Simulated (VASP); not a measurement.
# MnAs: structure and properties in VASP, part 8 of 13

Aim: relax MnAs with LDA + U, compute its properties on that cell and hold them against experiment. The start is a computed cell from the Materials Project.

VASP 6.6.1, plane waves and PAW; the level of theory is named at each step.

Still holding for the runs below: The magnetic order is the lowest of the few collinear ones that converged above; longer or canted patterns were not tried. The k-mesh is coarse for a metal. A U on the itinerant d states of such a compound is hard to justify; it moves the bands at the Fermi level and favours large moments.

So far, largest spin moment in the PAW sphere (μB): step 2 (magnetic order: ferromagnetic) 4.17; step 4 (magnetic order: antiferromagnetic, q = (0, 0, 1/2)) 4.14; step 5 (magnetic order: antiferromagnetic, q = (1/2, 1/2, 1/2)) 4.12; step 6 (magnetic order: antiferromagnetic, q = (1/2, 1/2, 0)) 4.12; step 8 (relaxing cell and atoms (LDA + U)) 4.21.

## Step 10: Density, ELF and potential (LDA + U)

Level of this step: LDA, DFT+U (Mn d 5 eV), spin-polarised from a ferromagnetic start; plane waves and PAW (Mn_pv, As) (VASP).

The relaxed cell gets a fresh self-consistent run, on a basis set for its own volume, to fix the density and to check the remaining stress.

INCAR

```
SYSTEM = MnAs
PREC = Accurate
ENCUT = 400
EDIFF = 1E-06
NELM = 100
ISMEAR = 0
SIGMA = 0.05
LREAL = .FALSE.
ALGO = Normal
GGA = CA
NBANDS = 31
ISPIN = 2
MAGMOM = 4.17 4.17 -0.2 -0.2
LDAU = .TRUE.
LDAUTYPE = 2
LDAUL = 2 -1
LDAUU = 5 0
LDAUJ = 0 0
LDAUPRINT = 1
LASPH = .TRUE.
LMAXMIX = 4
LORBIT = 11
LWAVE = .FALSE.
LCHARG = .TRUE.
ISIF = 2
LELF = .TRUE.
LVHAR = .TRUE.
```

POSCAR

```
MnAs
1.0
    3.7567853889      0.0000000000      0.0000000000
   -1.8783926944      3.2534715833      0.0000000000
    0.0000000000      0.0000000000      5.8820336236
Mn As
2 2
Direct
    0.0000000000      0.0000000000      0.0000000000
    0.0000000000      0.0000000000      0.5000000000
    0.6666666700      0.3333333300      0.7500000000
    0.3333333300      0.6666666700      0.2500000000
```

KPOINTS

```
Automatic mesh
0
Gamma
8 8 5
0 0 0
```

Potentials, in the order of the species: Mn_pv and As (LDA family, release 64).

Launch:

```sh
mpirun -np 8 vasp_std
```

Log:

```text
[banner, memory and clock lines left out]
running    8 mpi-ranks, on    1 nodes
 distrk:  each k-point on    8 cores,    1 groups
 distr:  one band on    1 cores,    8 groups

 POSCAR found type information on POSCAR MnAs
 POSCAR found :  2 types and       4 ions
 [... a notice as in an earlier step ...]

 LDA part: xc-table for (Slater(with rela. corr.)+CA(PZ))
 , standard interpolation
|                                                                             |
|           W    W    AA    RRRRR   N    N  II  N    N   GGGG   !!!           |
|           W    W   A  A   R    R  NN   N  II  NN   N  G    G  !!!           |
|           W    W  A    A  R    R  N N  N  II  N N  N  G       !!!           |
|           W WW W  AAAAAA  RRRRR   N  N N  II  N  N N  G  GGG   !            |
|           WW  WW  A    A  R   R   N   NN  II  N   NN  G    G                |
|           W    W  A    A  R    R  N    N  II  N    N   GGGG   !!!           |
|                                                                             |
|     The number of bands has been changed from the values supplied in        |
|     The orbitals not found in the WAVECAR file will be initialized with     |
|     random numbers, which is usually adequate. For correlated               |
|     calculations, however, you should redo the groundstate calculation.     |
|     I found NBANDS = 31. Now, NBANDS = 32.                                  |
|                                                                             |

 POSCAR, INCAR and KPOINTS ok, starting setup
 FFT: planning ... GRIDC
 FFT: planning ... GRID_SOFT
 FFT: planning ... GRID
 WAVECAR not read
 entering main loop
       N       E                     dE             d eps       ncg     rms          rms(c)
DAV:   1     0.310766298093E+03    0.31077E+03   -0.16518E+04  4176   0.980E+02
DAV:   2    -0.763367039485E+01   -0.31840E+03   -0.30202E+03  3984   0.316E+02
DAV:   3    -0.248705368032E+02   -0.17237E+02   -0.16963E+02  4672   0.829E+01
DAV:   4    -0.251231562189E+02   -0.25262E+00   -0.25242E+00  4064   0.101E+01
DAV:   5    -0.251266372250E+02   -0.34810E-02   -0.34810E-02  4616   0.126E+00    0.150E+01
DAV:   6    -0.254771857426E+02   -0.35055E+00   -0.16551E+01  4176   0.451E+01    0.199E+01
DAV:   7    -0.253828883278E+02    0.94297E-01   -0.27702E+00  4208   0.171E+01    0.787E+00
DAV:   8    -0.253586809423E+02    0.24207E-01   -0.27086E-01  4528   0.499E+00    0.422E+00
DAV:   9    -0.253417418698E+02    0.16939E-01   -0.55410E-02  4624   0.196E+00    0.102E+00
DAV:  10    -0.253459293769E+02   -0.41875E-02   -0.13924E-02  4496   0.125E+00    0.273E-01
DAV:  11    -0.253463044745E+02   -0.37510E-03   -0.12805E-03  4200   0.236E-01    0.124E-01
DAV:  12    -0.253463283612E+02   -0.23887E-04   -0.64879E-05  4456   0.734E-02    0.546E-02
DAV:  13    -0.253463481770E+02   -0.19816E-04   -0.60894E-05  4448   0.348E-02    0.229E-02
DAV:  14    -0.253463497171E+02   -0.15401E-05   -0.39943E-06  4320   0.136E-02    0.919E-03
DAV:  15    -0.253463490601E+02    0.65697E-06   -0.16601E-06  3184   0.749E-03
   1 F= -.25346349E+02 E0= -.25345529E+02  d E =-.164071E-02  mag=     8.0541
```

It took 24 s on 8 MPI ranks of Intel Xeon Platinum 8375C at 2.90GHz (Ice Lake), shared host; peak memory 0.98 GiB; 3 min of CPU time.

OUTCAR, selected parts (step 10):

```text
   k-points           NKPTS =     30   k-points in BZ     NKDIM =     30   number of bands    NBANDS=     32

   ENCUT  =  400.0 eV  29.40 Ry    5.42 a.u.   6.13  6.13  9.59*2*pi/ulx,y,z

   NELECT =      36.0000    total number of electrons

atom =   1  type =  1  l = 2

 onsite density matrix

spin component  1

  0.9148 -0.0000 -0.0000  0.0162 -0.0000
 -0.0000  0.9031 -0.0000  0.0000  0.0162
 -0.0000 -0.0000  0.9255 -0.0000 -0.0000
  0.0162  0.0000 -0.0000  0.9031  0.0000
 -0.0000  0.0162 -0.0000  0.0000  0.9148

spin component  2

  0.0684  0.0000 -0.0000 -0.0574  0.0000
  0.0000  0.1078  0.0000  0.0000 -0.0574
 -0.0000  0.0000  0.0466  0.0000 -0.0000
 -0.0574  0.0000  0.0000  0.1078 -0.0000
  0.0000 -0.0574 -0.0000 -0.0000  0.0684

 occupancies and eigenvectors

  o =  0.0274  v =  0.0000  0.0000  0.0000  0.0000  0.0000  0.2999 -0.5402 -0.0000  0.2141 -0.7566      0.0000  0.0000  0.0000  0.0000  0.0000  0.0000  0.0000  0.0000  0.0000  0.0000
  o =  0.0274  v =  0.0000  0.0000  0.0000  0.0000  0.0000  0.7566  0.2141  0.0000  0.5402  0.2999      0.0000  0.0000  0.0000  0.0000  0.0000  0.0000  0.0000  0.0000  0.0000  0.0000
  o =  0.0466  v =  0.0000  0.0000  0.0000  0.0000  0.0000  0.0000  0.0000 -1.0000  0.0000  0.0000      0.0000  0.0000  0.0000  0.0000  0.0000  0.0000  0.0000  0.0000  0.0000  0.0000
  o =  0.1488  v =  0.0000  0.0000  0.0000  0.0000  0.0000  0.2130  0.7572  0.0000 -0.2984 -0.5406      0.0000  0.0000  0.0000  0.0000  0.0000  0.0000  0.0000  0.0000  0.0000  0.0000
  o =  0.1488  v =  0.0000  0.0000  0.0000  0.0000  0.0000 -0.5406  0.2984  0.0000  0.7572 -0.2130      0.0000  0.0000  0.0000  0.0000  0.0000  0.0000  0.0000  0.0000  0.0000  0.0000
  o =  0.8917  v =  0.2109  0.7611 -0.0000 -0.2998 -0.5352  0.0000  0.0000  0.0000  0.0000  0.0000      0.0000  0.0000  0.0000  0.0000  0.0000  0.0000  0.0000  0.0000  0.0000  0.0000
  o =  0.8917  v = -0.5352  0.2998 -0.0000  0.7611 -0.2109  0.0000  0.0000  0.0000  0.0000  0.0000      0.0000  0.0000  0.0000  0.0000  0.0000  0.0000  0.0000  0.0000  0.0000  0.0000
  o =  0.9255  v = -0.0000 -0.0000 -1.0000 -0.0000 -0.0000  0.0000  0.0000  0.0000  0.0000  0.0000      0.0000  0.0000  0.0000  0.0000  0.0000  0.0000  0.0000  0.0000  0.0000  0.0000
  o =  0.9262  v =  0.2998 -0.5352  0.0000  0.2109 -0.7611  0.0000  0.0000  0.0000  0.0000  0.0000      0.0000  0.0000  0.0000  0.0000  0.0000  0.0000  0.0000  0.0000  0.0000  0.0000
  o =  0.9262  v =  0.7611  0.2109 -0.0000  0.5352  0.2998  0.0000  0.0000  0.0000  0.0000  0.0000      0.0000  0.0000  0.0000  0.0000  0.0000  0.0000  0.0000  0.0000  0.0000  0.0000

atom =   2  type =  1  l = 2

 onsite density matrix

spin component  1

  0.9148  0.0000 -0.0000 -0.0162 -0.0000
  0.0000  0.9031  0.0000  0.0000 -0.0162
 -0.0000  0.0000  0.9255  0.0000 -0.0000
 -0.0162  0.0000  0.0000  0.9031 -0.0000
 -0.0000 -0.0162 -0.0000 -0.0000  0.9148

spin component  2

  0.0684 -0.0000 -0.0000  0.0574  0.0000
 -0.0000  0.1078 -0.0000  0.0000  0.0574
 -0.0000 -0.0000  0.0466 -0.0000 -0.0000
  0.0574  0.0000 -0.0000  0.1078  0.0000
  0.0000  0.0574 -0.0000  0.0000  0.0684

 occupancies and eigenvectors

  o =  0.0274  v =  0.0000  0.0000  0.0000  0.0000  0.0000  0.2975  0.5409 -0.0000 -0.2124 -0.7575      0.0000  0.0000  0.0000  0.0000  0.0000  0.0000  0.0000  0.0000  0.0000  0.0000
  o =  0.0274  v =  0.0000  0.0000  0.0000  0.0000  0.0000  0.7575 -0.2124  0.0000 -0.5409  0.2975      0.0000  0.0000  0.0000  0.0000  0.0000  0.0000  0.0000  0.0000  0.0000  0.0000
  o =  0.0466  v =  0.0000  0.0000  0.0000  0.0000  0.0000  0.0000 -0.0000 -1.0000 -0.0000  0.0000      0.0000  0.0000  0.0000  0.0000  0.0000  0.0000  0.0000  0.0000  0.0000  0.0000
  o =  0.1488  v =  0.0000  0.0000  0.0000  0.0000  0.0000  0.2129 -0.7572  0.0000  0.2982 -0.5406      0.0000  0.0000  0.0000  0.0000  0.0000  0.0000  0.0000  0.0000  0.0000  0.0000
  o =  0.1488  v =  0.0000  0.0000  0.0000  0.0000  0.0000 -0.5406 -0.2982  0.0000 -0.7572 -0.2129      0.0000  0.0000  0.0000  0.0000  0.0000  0.0000  0.0000  0.0000  0.0000  0.0000
  o =  0.8917  v =  0.2109 -0.7610 -0.0000  0.2999 -0.5352  0.0000  0.0000  0.0000  0.0000  0.0000      0.0000  0.0000  0.0000  0.0000  0.0000  0.0000  0.0000  0.0000  0.0000  0.0000
  o =  0.8917  v = -0.5352 -0.2999 -0.0000 -0.7610 -0.2109  0.0000  0.0000  0.0000  0.0000  0.0000      0.0000  0.0000  0.0000  0.0000  0.0000  0.0000  0.0000  0.0000  0.0000  0.0000
  o =  0.9255  v = -0.0000  0.0000 -1.0000  0.0000 -0.0000  0.0000  0.0000  0.0000  0.0000  0.0000      0.0000  0.0000  0.0000  0.0000  0.0000  0.0000  0.0000  0.0000  0.0000  0.0000
  o =  0.9262  v =  0.2999  0.5352  0.0000 -0.2109 -0.7610  0.0000  0.0000  0.0000  0.0000  0.0000      0.0000  0.0000  0.0000  0.0000  0.0000  0.0000  0.0000  0.0000  0.0000  0.0000
  o =  0.9262  v =  0.7610 -0.2109 -0.0000 -0.5352  0.2999  0.0000  0.0000  0.0000  0.0000  0.0000      0.0000  0.0000  0.0000  0.0000  0.0000  0.0000  0.0000  0.0000  0.0000  0.0000

 E-fermi :   6.3349

 spin component 1
 k-point     1 :       0.0000    0.0000    0.0000
  band No.  band energies     occupation
    ...
     15       1.2341      1.00000
     16       1.2341      1.00000
     17       1.7764      1.00000
     18       1.7764      1.00000
     19       3.1173      1.00000
     20       6.8458      0.00000
     21       6.8458      0.00000
     22       7.5541      0.00000
     23       8.1797      0.00000
     24       8.1797      0.00000
    ...

 k-point     2 :       0.1250    0.0000    0.0000
  band No.  band energies     occupation
    ...
     16       1.2828      1.00000
     17       1.7300      1.00000
     18       1.7718      1.00000
     19       3.1118      1.00000
     20       5.4928      1.00000
     21       6.3548      0.28636
     22       7.1070      0.00000
     23       7.6509      0.00000
     24       8.2817      0.00000
     25      10.9160      0.00000
    ...

  Total        0.0011865      0.0011865      0.0058623      0.0000000     -0.0000000      0.0000000
  in kB        0.0264418      0.0264418      0.1306429      0.0000000     -0.0000000      0.0000000
  external PRESSURE =       0.0611755 kB  Pullay stress =       0.0000000 kB

 POSITION                                       TOTAL-FORCE (eV/Angst)
 -----------------------------------------------------------------------------------
      0.00000      0.00000      0.00000         0.000000     -0.000000      0.000000
      0.00000      0.00000      2.94102         0.000000     -0.000000      0.000000
      1.87839      1.08449      4.41153        -0.000000     -0.000000     -0.000000
     -0.00000      2.16898      1.47051         0.000000      0.000000     -0.000000
 -----------------------------------------------------------------------------------
    total drift:                               -0.000000     -0.000000      0.000000

  FREE ENERGIE OF THE ION-ELECTRON SYSTEM (eV)
  ---------------------------------------------------
  free  energy   TOTEN  =       -25.3463490601 eV

  energy  without entropy=      -25.3447083462  energy(sigma->0) =      -25.34552870

[... 7 parts as in an earlier step ...]

[... 14 further parts left out ...]
```

With spin, VASP writes an ELF for each channel.

Numbers from this step:

- SCF cycles: 15
- bands: 32
- pressure: 0.006118 GPa

Valence electrons inside each PAW sphere by angular momentum. Sphere charges, by row:

```csv
atom,s (e),p (e),d (e),tot (e)
Mn1,0.291,6.245,4.94,11.48
Mn2,0.291,6.245,4.94,11.48
As3,1.249,1.552,0.032,2.833
As4,1.249,1.552,0.032,2.833
```

Spin density in the ac plane at fractional y = 0.000, with atoms of Mn within 0.2 Å of it.

Ten even steps from '_' (0.0 e/Å³) to '@' (6.4 e/Å³), each cell a mean:
```
##++::__________________::**
--::____________________..::
____________________________
____________________________
____________________________
____________________________
____________________________
..__________________________
==::..__________________..--
%%**::__________________--**
@@**::__________________--##
++--..__________________..==
....______________________..
____________________________
____________________________
____________________________
____________________________
____________________________
::..______________________..
**==..__________________::++
@@**::__________________--##
```
Columns run along a (3.8 Å), rows up along c (5.9 Å). Atoms in or near the plane, at fractional coordinates: Mn at (0.00, 0.00), Mn at (0.00, 0.50).

Electrostatic potential energy in the ac plane at fractional y = 0.000, with atoms of Mn within 0.2 Å of it. With pseudopotentials it is smooth inside the atoms' cores, unlike the true potential.

Ten even steps from '_' (-53 eV) to '@' (2 eV), each cell a mean:
```
____::**@@@@@@@@@@@@%%++::__
..::==%%@@@@@@@@@@@@@@##==::
++**##@@@@@@@@@@@@@@@@%%##**
%%%%@@@@@@@@@@@@@@@@@@@@@@%%
@@@@@@@@@@@@@@@@@@@@@@@@@@@@
@@@@@@@@@@@@@@@@@@@@@@@@@@@@
%%%%@@@@@@@@@@@@@@@@@@@@@@%%
==++##@@@@@@@@@@@@@@@@%%**==
..::==##@@@@@@@@@@@@@@**--..
____::**%%@@@@@@@@@@%%++..__
____::**%%@@@@@@@@@@%%==..__
__..--##@@@@@@@@@@@@@@**--..
--==**%%@@@@@@@@@@@@@@%%++==
####%%@@@@@@@@@@@@@@@@@@%%##
@@@@@@@@@@@@@@@@@@@@@@@@@@@@
@@@@@@@@@@@@@@@@@@@@@@@@@@@@
@@@@@@@@@@@@@@@@@@@@@@@@@@@@
**##%%@@@@@@@@@@@@@@@@@@%%##
::--++%%@@@@@@@@@@@@@@##++--
__..--**@@@@@@@@@@@@%%++::__
____::**%%@@@@@@@@@@%%==..__
```
Columns run along a (3.8 Å; values clipped at the 3rd and 97th percentile), rows up along c (5.9 Å). Atoms in or near the plane, at fractional coordinates: Mn at (0.00, 0.00), Mn at (0.00, 0.50).

ELF of down spins in the ac plane at fractional y = 0.000, with atoms of Mn within 0.2 Å of it. It is the smooth field of the valence electrons, not physical close to the nuclei.

Ten even steps from '_' (0.01) to '@' (0.74), each cell a mean:
```
__::==....----==--::__::==::
--==--..--++******++::..--==
......--**%%%%%%%%%%**::....
__..--**%%@@@@@@@@@@%%++::..
::--++%%@@@@@@@@@@@@@@##==::
..::==##@@@@@@@@@@@@@@##==::
____::**%%@@@@@@@@@@%%++::__
::::..::**##%%%%%%##++....::
--==--..::++****++==::..--==
__::==..__::------::__::==..
__..==..__::------..__::==__
::--==....==++++==--....==--
----....++##########==..::--
____..++%%@@@@@@@@@@##--..__
..::==##@@@@@@@@@@@@@@**--::
::--++%%@@@@@@@@@@@@@@##==--
....--##@@@@@@@@@@@@%%**--..
..__..==##%%@@@@@@%%##--....
==--::..==**######**--..::--
..--==....--======--..::==::
__..==..__::----::..__::--__
```
Columns run along a (3.8 Å), rows up along c (5.9 Å). Atoms in or near the plane, at fractional coordinates: Mn at (0.00, 0.00), Mn at (0.00, 0.50).

In this run the pressure is 0.01 GPa, small enough to go on.

[end of part 8 of 13]

[Lines on the potential files, build, host, timing and source positions are cut from VASP's logs without a mark.]

[Logs are printed without paths, hosts, clocks, repeated set-up lines and the standing remarks that a program may print on its own settings, such as how far it seeks lower states.]

[Hosts, paths, dates, database ids (printed as entryN), source tags and the programs' standing remarks are cut or masked in the printed files.]

[A measured line is paired with the nearest computed mode of its activity, which favours agreement.]

[In band tables of VASP the shares of atoms and orbitals are scaled to a sum of 1 inside the atoms' spheres.]
